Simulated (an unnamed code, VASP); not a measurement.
## SnPHO3 in two plane-wave programs

One calculation is typed for both programs; each brings its own data sets. How far apart do they land? The cell is taken from a series of runs on this material, whose earlier steps may have relaxed, scaled, displaced or heated it; both programs get it as it stands.

Main program and level: unnamed code; plane waves, with VASP 6.6.1 beside it; PBE.

## (1) The structure

Symmetry: Cc, No. 9, monoclinic system. Conventional cell: a = 7.359 Å, b = 12.841 Å, c = 4.869 Å, α = 90.00°, β = 120.93°, γ = 90.00°. Nearest to Sn lie 3 O at 2.17 to 2.21 Å. Nearest to H lie 1 P at 1.41 Å. Nearest to P lie 1 H at 1.41 Å and 3 O at 1.54 to 1.56 Å. O has 1 P at 1.55 Å and 1 Sn at 2.21 Å nearest. Nearest to O lie 1 P at 1.54 Å and 1 Sn at 2.17 Å. Nearest to O lie 1 P at 1.56 Å and 1 Sn at 2.20 Å. Farther neighbours and most contacts between anions are not listed.

## (2) VASP: G0W0 gap, PBE

Quasiparticle shifts depend on high empty states and on the cores, so they are the hardest test of two PAW sets.

Lines of VASP's logs that name or quote its potential files are left out.

The run reads the wave functions of an earlier VASP run, which isn't shown here.

INCAR

```
SYSTEM = SnPHO3
PREC = Accurate
ENCUT = 440
ISMEAR = 0
SIGMA = 0.01
LREAL = .FALSE.
GGA = PE
NBANDS = 704
ALGO = EVGW0
NELMGW = 1
ENCUTGW = 140
NOMEGA = 64
PRECFOCK = Fast
NBANDSGW = 48
LWAVE = .FALSE.
LCHARG = .FALSE.
```

POSCAR

```
SnPHO3
1.0
    3.6793640000     -6.4203360000      0.0000000000
    3.6793640000      6.4203360000      0.0000000000
   -2.5027100285      0.0000000000      4.1767592021
Sn H P O
2 2 2 6
Direct
    0.0206152378      0.7344358247      0.9146505338
    0.7344358247      0.0206152378      0.4146505338
    0.4304362591      0.3092148855      0.9154948926
    0.3092148855      0.4304362591      0.4154948926
    0.6465182863      0.3654188947      0.1135273913
    0.3654188947      0.6465182863      0.6135273913
    0.7653839386      0.5941433197      0.4189270721
    0.5941433197      0.7653839386      0.9189270721
    0.5741616461      0.1484765519      0.1705485643
    0.1484765519      0.5741616461      0.6705485643
    0.7914425606      0.4004725949      0.9237215459
    0.4004725949      0.7914425606      0.4237215459
```

KPOINTS

```
Automatic mesh
0
Gamma
2 2 4
0 0 0
```

Potentials, in the order of the species: Sn_d_GW, H_GW, P_GW and O_GW (PBE family, release 64).

Started as:

```sh
$ mpirun -np 8 vasp_std
```

Numbers of over 12 decimals in the logs are rounded to 6 here.

What it wrote:

```text
[banner, memory and clock lines left out]
running    8 mpi-ranks, on    1 nodes
 distrk:  each k-point on    8 cores,    1 groups
 distr:  one band on    1 cores,    8 groups

 POSCAR found type information on POSCAR SnH P O
 POSCAR found :  4 types and      12 ions
|                                                                             |
|           W    W    AA    RRRRR   N    N  II  N    N   GGGG   !!!           |
|           W    W   A  A   R    R  NN   N  II  NN   N  G    G  !!!           |
|           W    W  A    A  R    R  N N  N  II  N N  N  G       !!!           |
|           W WW W  AAAAAA  RRRRR   N  N N  II  N  N N  G  GGG   !            |
|           WW  WW  A    A  R   R   N   NN  II  N   NN  G    G                |
|           W    W  A    A  R    R  N    N  II  N    N   GGGG   !!!           |
|                                                                             |
|     For optimal performance we recommend to set                             |
|       NCORE = 2 up to number-of-cores-per-socket                            |
|     NCORE specifies how many cores store one orbital (NPAR=cpu/NCORE).      |
|     This setting can greatly improve the performance of VASP for DFT.       |
|     The default, NCORE=1 might be grossly inefficient on modern             |
|     multi-core architectures or massively parallel machines. Do your        |
|     Unfortunately you need to use the default for GW and RPA                |
|     calculations (for HF NCORE is supported but not extensively tested      |
|     yet).                                                                   |
|                                                                             |

|                                                                             |
|           W    W    AA    RRRRR   N    N  II  N    N   GGGG   !!!           |
|           W    W   A  A   R    R  NN   N  II  NN   N  G    G  !!!           |
|           W    W  A    A  R    R  N N  N  II  N N  N  G       !!!           |
|           W WW W  AAAAAA  RRRRR   N  N N  II  N  N N  G  GGG   !            |
|           WW  WW  A    A  R   R   N   NN  II  N   NN  G    G                |
|           W    W  A    A  R    R  N    N  II  N    N   GGGG   !!!           |
|                                                                             |
|     The default for ENCUTGWSOFT is different in this version of VASP.       |
|     please manually set ENCUTGWSOFT =140 in the INCAR file.                 |
|                                                                             |

 LDA part: xc-table for (Slater+PW92), standard interpolation
 found WAVECAR, reading the header
 POSCAR, INCAR and KPOINTS ok, starting setup
 FFT: planning ... GRIDC
 FFT: planning ... GRID_SOFT
 FFT: planning ... GRID
 reading WAVECAR
 the WAVECAR file was read successfully
 initial charge from wavefunction

 The Fermi energy was updated, please check that it is located mid-gap
 values below the HOMO (VB) or above the LUMO (CB) will cause erroneous energies
 E-fermi :   2.7104

 calculate exact exchange contribution
 the WAVEDER file was read successfully
energies w=
    0.000    0.000    0.986    0.000    1.969    0.000    2.948    0.000
    3.921    0.000    4.887    0.000    5.843    0.000    6.789    0.000
    7.723    0.000    8.646    0.000    9.556    0.000   10.455    0.000
   11.341    0.000   12.215    0.000   13.079    0.000   13.932    0.000
   14.776    0.000   15.613    0.000   16.442    0.000   17.266    0.000
   18.086    0.000   18.904    0.000   19.721    0.000   20.539    0.000
   21.359    0.000   22.184    0.000   23.016    0.000   23.856    0.000
   24.707    0.000   25.572    0.000   26.453    0.000   27.353    0.000
   28.275    0.000   29.222    0.000   30.199    0.000   31.209    0.000
   32.256    0.000   33.347    0.000   34.487    0.000   35.682    0.000
   36.941    0.000   38.270    0.000   39.682    0.000   41.187    0.000
   42.799    0.000   44.533    0.000   46.409    0.000   48.450    0.000
   50.683    0.000   53.142    0.000   55.867    0.000   58.910    0.000
   62.334    0.000   66.223    0.000   70.682    0.000   75.852    0.000
   81.921    0.000   89.151    0.000   97.909    0.000  108.737    0.000
  122.459    0.000  140.401    0.000  164.832    0.000  200.000    0.000
 responsefunction array rank=     752
 LDA part: xc-table for (Slater+PW92), standard interpolation

 allocating   8 responsefunctions rank=   752
 shmem allocating  64 responsefunctions rank=   752
 response function shared by NCSHMEM nodes    1
 Doing            8  frequencies on each core in blocks of           64
NQ=   1    0.0000    0.0000    0.0000,
|.........|.........|.........|.........|.........|.........|.........|.........
 performed       1418000 updates of chi_q(r,r)
 total number of BLAS operations       6330.55 Gflops
NQ=   2    0.5000    0.0000    0.0000,
|.........|.........|.........|.........|.........|.........|.........|.........
 performed       3038000 updates of chi_q(r,r)
 total number of BLAS operations      13354.68 Gflops
NQ=   3    0.5000    0.5000    0.0000,
|.........|.........|.........|.........|.........|.........|.........|.........
 performed       4456000 updates of chi_q(r,r)
 total number of BLAS operations      19600.77 Gflops
NQ=   4    0.0000    0.0000    0.2500,
|.........|.........|.........|.........|.........|.........|.........|.........
 performed       6076000 updates of chi_q(r,r)
 total number of BLAS operations      26624.89 Gflops
NQ=   5    0.5000    0.0000    0.2500,
|.........|.........|.........|.........|.........|.........|.........|.........
 performed       7967000 updates of chi_q(r,r)
 total number of BLAS operations      35089.97 Gflops
NQ=   6    0.5000    0.5000    0.2500,
|.........|.........|.........|.........|.........|.........|.........|.........
 performed       9587000 updates of chi_q(r,r)
 total number of BLAS operations      42267.62 Gflops
NQ=   7    0.0000    0.0000    0.5000,
|.........|.........|.........|.........|.........|.........|.........|.........
 performed      11005000 updates of chi_q(r,r)
 total number of BLAS operations      48446.55 Gflops
NQ=   8    0.5000    0.0000    0.5000,
|.........|.........|.........|.........|.........|.........|.........|.........
 performed      12625000 updates of chi_q(r,r)
 total number of BLAS operations      55547.23 Gflops
NQ=   9    0.5000    0.5000    0.5000,
|.........|.........|.........|.........|.........|.........|.........|.........
 performed      14043000 updates of chi_q(r,r)
 total number of BLAS operations      61860.85 Gflops
 resolving degeneracies of screened two electron integrals

 calculate QP shifts <psi_nk| G(iteration)W_0 |psi_nk>: iteration 1
 entering main loop
```

OUTCAR, selected parts (step 2):

```text
ion  position               nearest neighbor table
   1  0.021  0.734  0.915-  10 2.17  11 2.20   7 2.21
   2  0.734  0.021  0.415-   9 2.17  12 2.20   8 2.21
   3  0.430  0.309  0.915-   5 1.41
   4  0.309  0.430  0.415-   6 1.41
   5  0.647  0.365  0.114-   3 1.41   9 1.54   7 1.55  11 1.56
   6  0.365  0.647  0.614-   4 1.41  10 1.54   8 1.55  12 1.56
   7  0.765  0.594  0.419-   5 1.55   1 2.21
   8  0.594  0.765  0.919-   6 1.55   2 2.21
   9  0.574  0.148  0.171-   5 1.54   2 2.17
  10  0.148  0.574  0.671-   6 1.54   1 2.17
  11  0.791  0.400  0.924-   5 1.56   1 2.20
  12  0.400  0.791  0.424-   6 1.56   2 2.20

  LATTYP: Found a base centered monoclinic cell.
 ALAT       =     7.3587280000
 B/A-ratio  =     1.7449580960
 C/A-ratio  =     0.6616871829
 COS(beta)  =    -0.5139904634

 Subroutine GETGRP returns: Found  2 space group operations
 (whereof  1 operations were pure point group operations)

The static configuration has the point symmetry C_1 .
 The point group associated with its full space group is C_1h.

 Found      9 irreducible k-points:

   k-points           NKPTS =      9   k-points in BZ     NKDIM =     16   number of bands    NBANDS=    704

   dimension x,y,z NGX =    54 NGY =   54 NGZ =   36
   dimension x,y,z NGXF=   108 NGYF=  108 NGZF=   72

   ENCUT  =  440.0 eV  32.34 Ry    5.69 a.u.  12.66 12.66  8.33*2*pi/ulx,y,z

   NELECT =      76.0000    total number of electrons

  energy-cutoff  :      440.00
  volume of cell :      197.33
      direct lattice vectors                 reciprocal lattice vectors
     3.679364000 -6.420336000  0.000000000     0.135893051 -0.077877544  0.081426983
     3.679364000  6.420336000  0.000000000     0.135893051  0.077877544  0.081426983
    -2.502710029  0.000000000  4.176759202     0.000000000  0.000000000  0.239420075

 k-points in reciprocal lattice and weights: Automatic mesh
   0.00000000  0.00000000  0.00000000       0.062
   0.50000000  0.00000000  0.00000000       0.125
   0.50000000  0.50000000  0.00000000       0.062
   0.00000000  0.00000000  0.25000000       0.125
   0.50000000  0.00000000  0.25000000       0.250
   0.50000000  0.50000000  0.25000000       0.125
   0.00000000  0.00000000  0.50000000       0.062
   0.50000000  0.00000000  0.50000000       0.125
   0.50000000  0.50000000  0.50000000       0.062

 E-fermi :   2.7104

 QP shifts <psi_nk| G(iteration)W_0 |psi_nk>: iteration 1
 for sc-GW calculations column KS-energies equals QP-energies in previous step
 and V_xc(KS)=  KS-energies - (<T + V_ion + V_H > + <T+V_H+V_ion>^1  + <V_x>^1)
 k-point   1 :       0.0000    0.0000    0.0000
  band No.  KS-energies  QP-energies   sigma(KS)   V_xc(KS)     V^pw_x(r,r')   Z            occupation Imag(sigma)
    ...
     35      -0.7458      -1.9835     -19.7454     -18.1051     -23.4186       0.7546       2.0000       0.1512
     36      -0.6242      -1.8122     -19.9822     -18.3858     -24.0704       0.7442       2.0000       0.1658
     37       0.0796      -1.1731     -17.4664     -15.8514     -19.8205       0.7757       2.0000       0.1125
     38       0.7561      -0.3669     -16.8297     -15.3993     -18.5468       0.7851       2.0000       0.0905
     39       4.6648       5.4295      -8.7600      -9.6963      -5.5390       0.8167       0.0000      -0.1130
     40       5.6731       6.6136     -10.3540     -11.5274      -7.1133       0.8014       0.0000      -0.1235
     41       5.9807       6.9271      -9.9510     -11.1297      -6.5103       0.8029       0.0000      -0.1280
     42       6.1655       7.0618      -9.0260     -10.1438      -5.5583       0.8019       0.0000      -0.1379
    ...

 k-point   2 :       0.5000    0.0000    0.0000
  band No.  KS-energies  QP-energies   sigma(KS)   V_xc(KS)     V^pw_x(r,r')   Z            occupation Imag(sigma)
    ...
     35      -0.8289      -2.0737     -19.7679     -18.1057     -23.6734       0.7489       2.0000       0.1630
     36      -0.6642      -1.8396     -20.3243     -18.7447     -24.4704       0.7442       2.0000       0.1665
     37       0.1055      -1.1047     -16.5279     -14.9757     -18.6241       0.7797       2.0000       0.1060
     38       0.5888      -0.5776     -16.8514     -15.3651     -18.6934       0.7848       2.0000       0.0948
     39       5.0602       5.9155      -9.7398     -10.7974      -6.4368       0.8087       0.0000      -0.1164
     40       5.2896       6.1139      -9.4892     -10.5075      -6.1733       0.8095       0.0000      -0.1192
     41       5.8541       6.7630      -9.4675     -10.5993      -6.0694       0.8030       0.0000      -0.1307
     42       6.2905       7.2376      -9.5175     -10.6974      -5.9561       0.8027       0.0000      -0.1368
    ...

 k-point   3 :       0.5000    0.5000    0.0000
  band No.  KS-energies  QP-energies   sigma(KS)   V_xc(KS)     V^pw_x(r,r')   Z            occupation Imag(sigma)
    ...
     35      -0.7360      -1.9274     -20.1405     -18.5499     -24.0589       0.7490       2.0000       0.1585
     36      -0.6113      -1.7839     -20.3907     -18.8120     -24.6278       0.7428       2.0000       0.1692
     37       0.2035      -1.0859     -16.2151     -14.5761     -17.9600       0.7867       2.0000       0.0974
     38       0.2085      -0.9917     -16.1712     -14.6398     -18.0274       0.7837       2.0000       0.0994
     39       5.2044       6.0271      -8.7117      -9.7268      -5.3384       0.8105       0.0000      -0.1207
     40       5.2568       6.1011      -9.7331     -10.7749      -6.5637       0.8104       0.0000      -0.1142
     41       5.6456       6.5199      -9.9369     -11.0227      -6.5942       0.8052       0.0000      -0.1252
     42       5.8972       6.8647     -10.2326     -11.4381      -6.8084       0.8027       0.0000      -0.1267
    ...

 k-point   4 :       0.0000    0.0000    0.2500
  band No.  KS-energies  QP-energies   sigma(KS)   V_xc(KS)     V^pw_x(r,r')   Z            occupation Imag(sigma)
    ...
     35      -0.7826      -2.0020     -19.7229     -18.0957     -23.5315       0.7494       2.0000       0.1594
     36      -0.3816      -1.5293     -20.3282     -18.7954     -24.4037       0.7488       2.0000       0.1606
     37      -0.0604      -1.3219     -16.8504     -15.2254     -19.0418       0.7763       2.0000       0.1113
     38       0.5110      -0.6439     -16.9181     -15.4400     -18.8118       0.7813       2.0000       0.0975
     39       4.6763       5.4588      -9.0362      -9.9980      -5.7982       0.8136       0.0000      -0.1138
     40       5.4940       6.2845      -9.0728     -10.0535      -5.8740       0.8061       0.0000      -0.1244
     41       5.7591       6.6786      -9.6709     -10.8135      -6.2942       0.8047       0.0000      -0.1256
     42       6.4042       7.4053     -10.2901     -11.5391      -6.8745       0.8015       0.0000      -0.1307
    ...

[... 4 further parts left out ...]
```

[end of part 1 of 2]

[Lines on the potential files, build, host, timing and source positions are cut from VASP's logs without a mark.]

[Logs are printed without paths, hosts, clocks, repeated set-up lines and the standing remarks that a program may print on its own settings, such as how far it seeks lower states.]

[Hosts, paths, dates, database ids (printed as entryN), source tags and the programs' standing remarks are cut or masked in the printed files.]

[VASP runs that did not converge can be left out without a line of their own.]
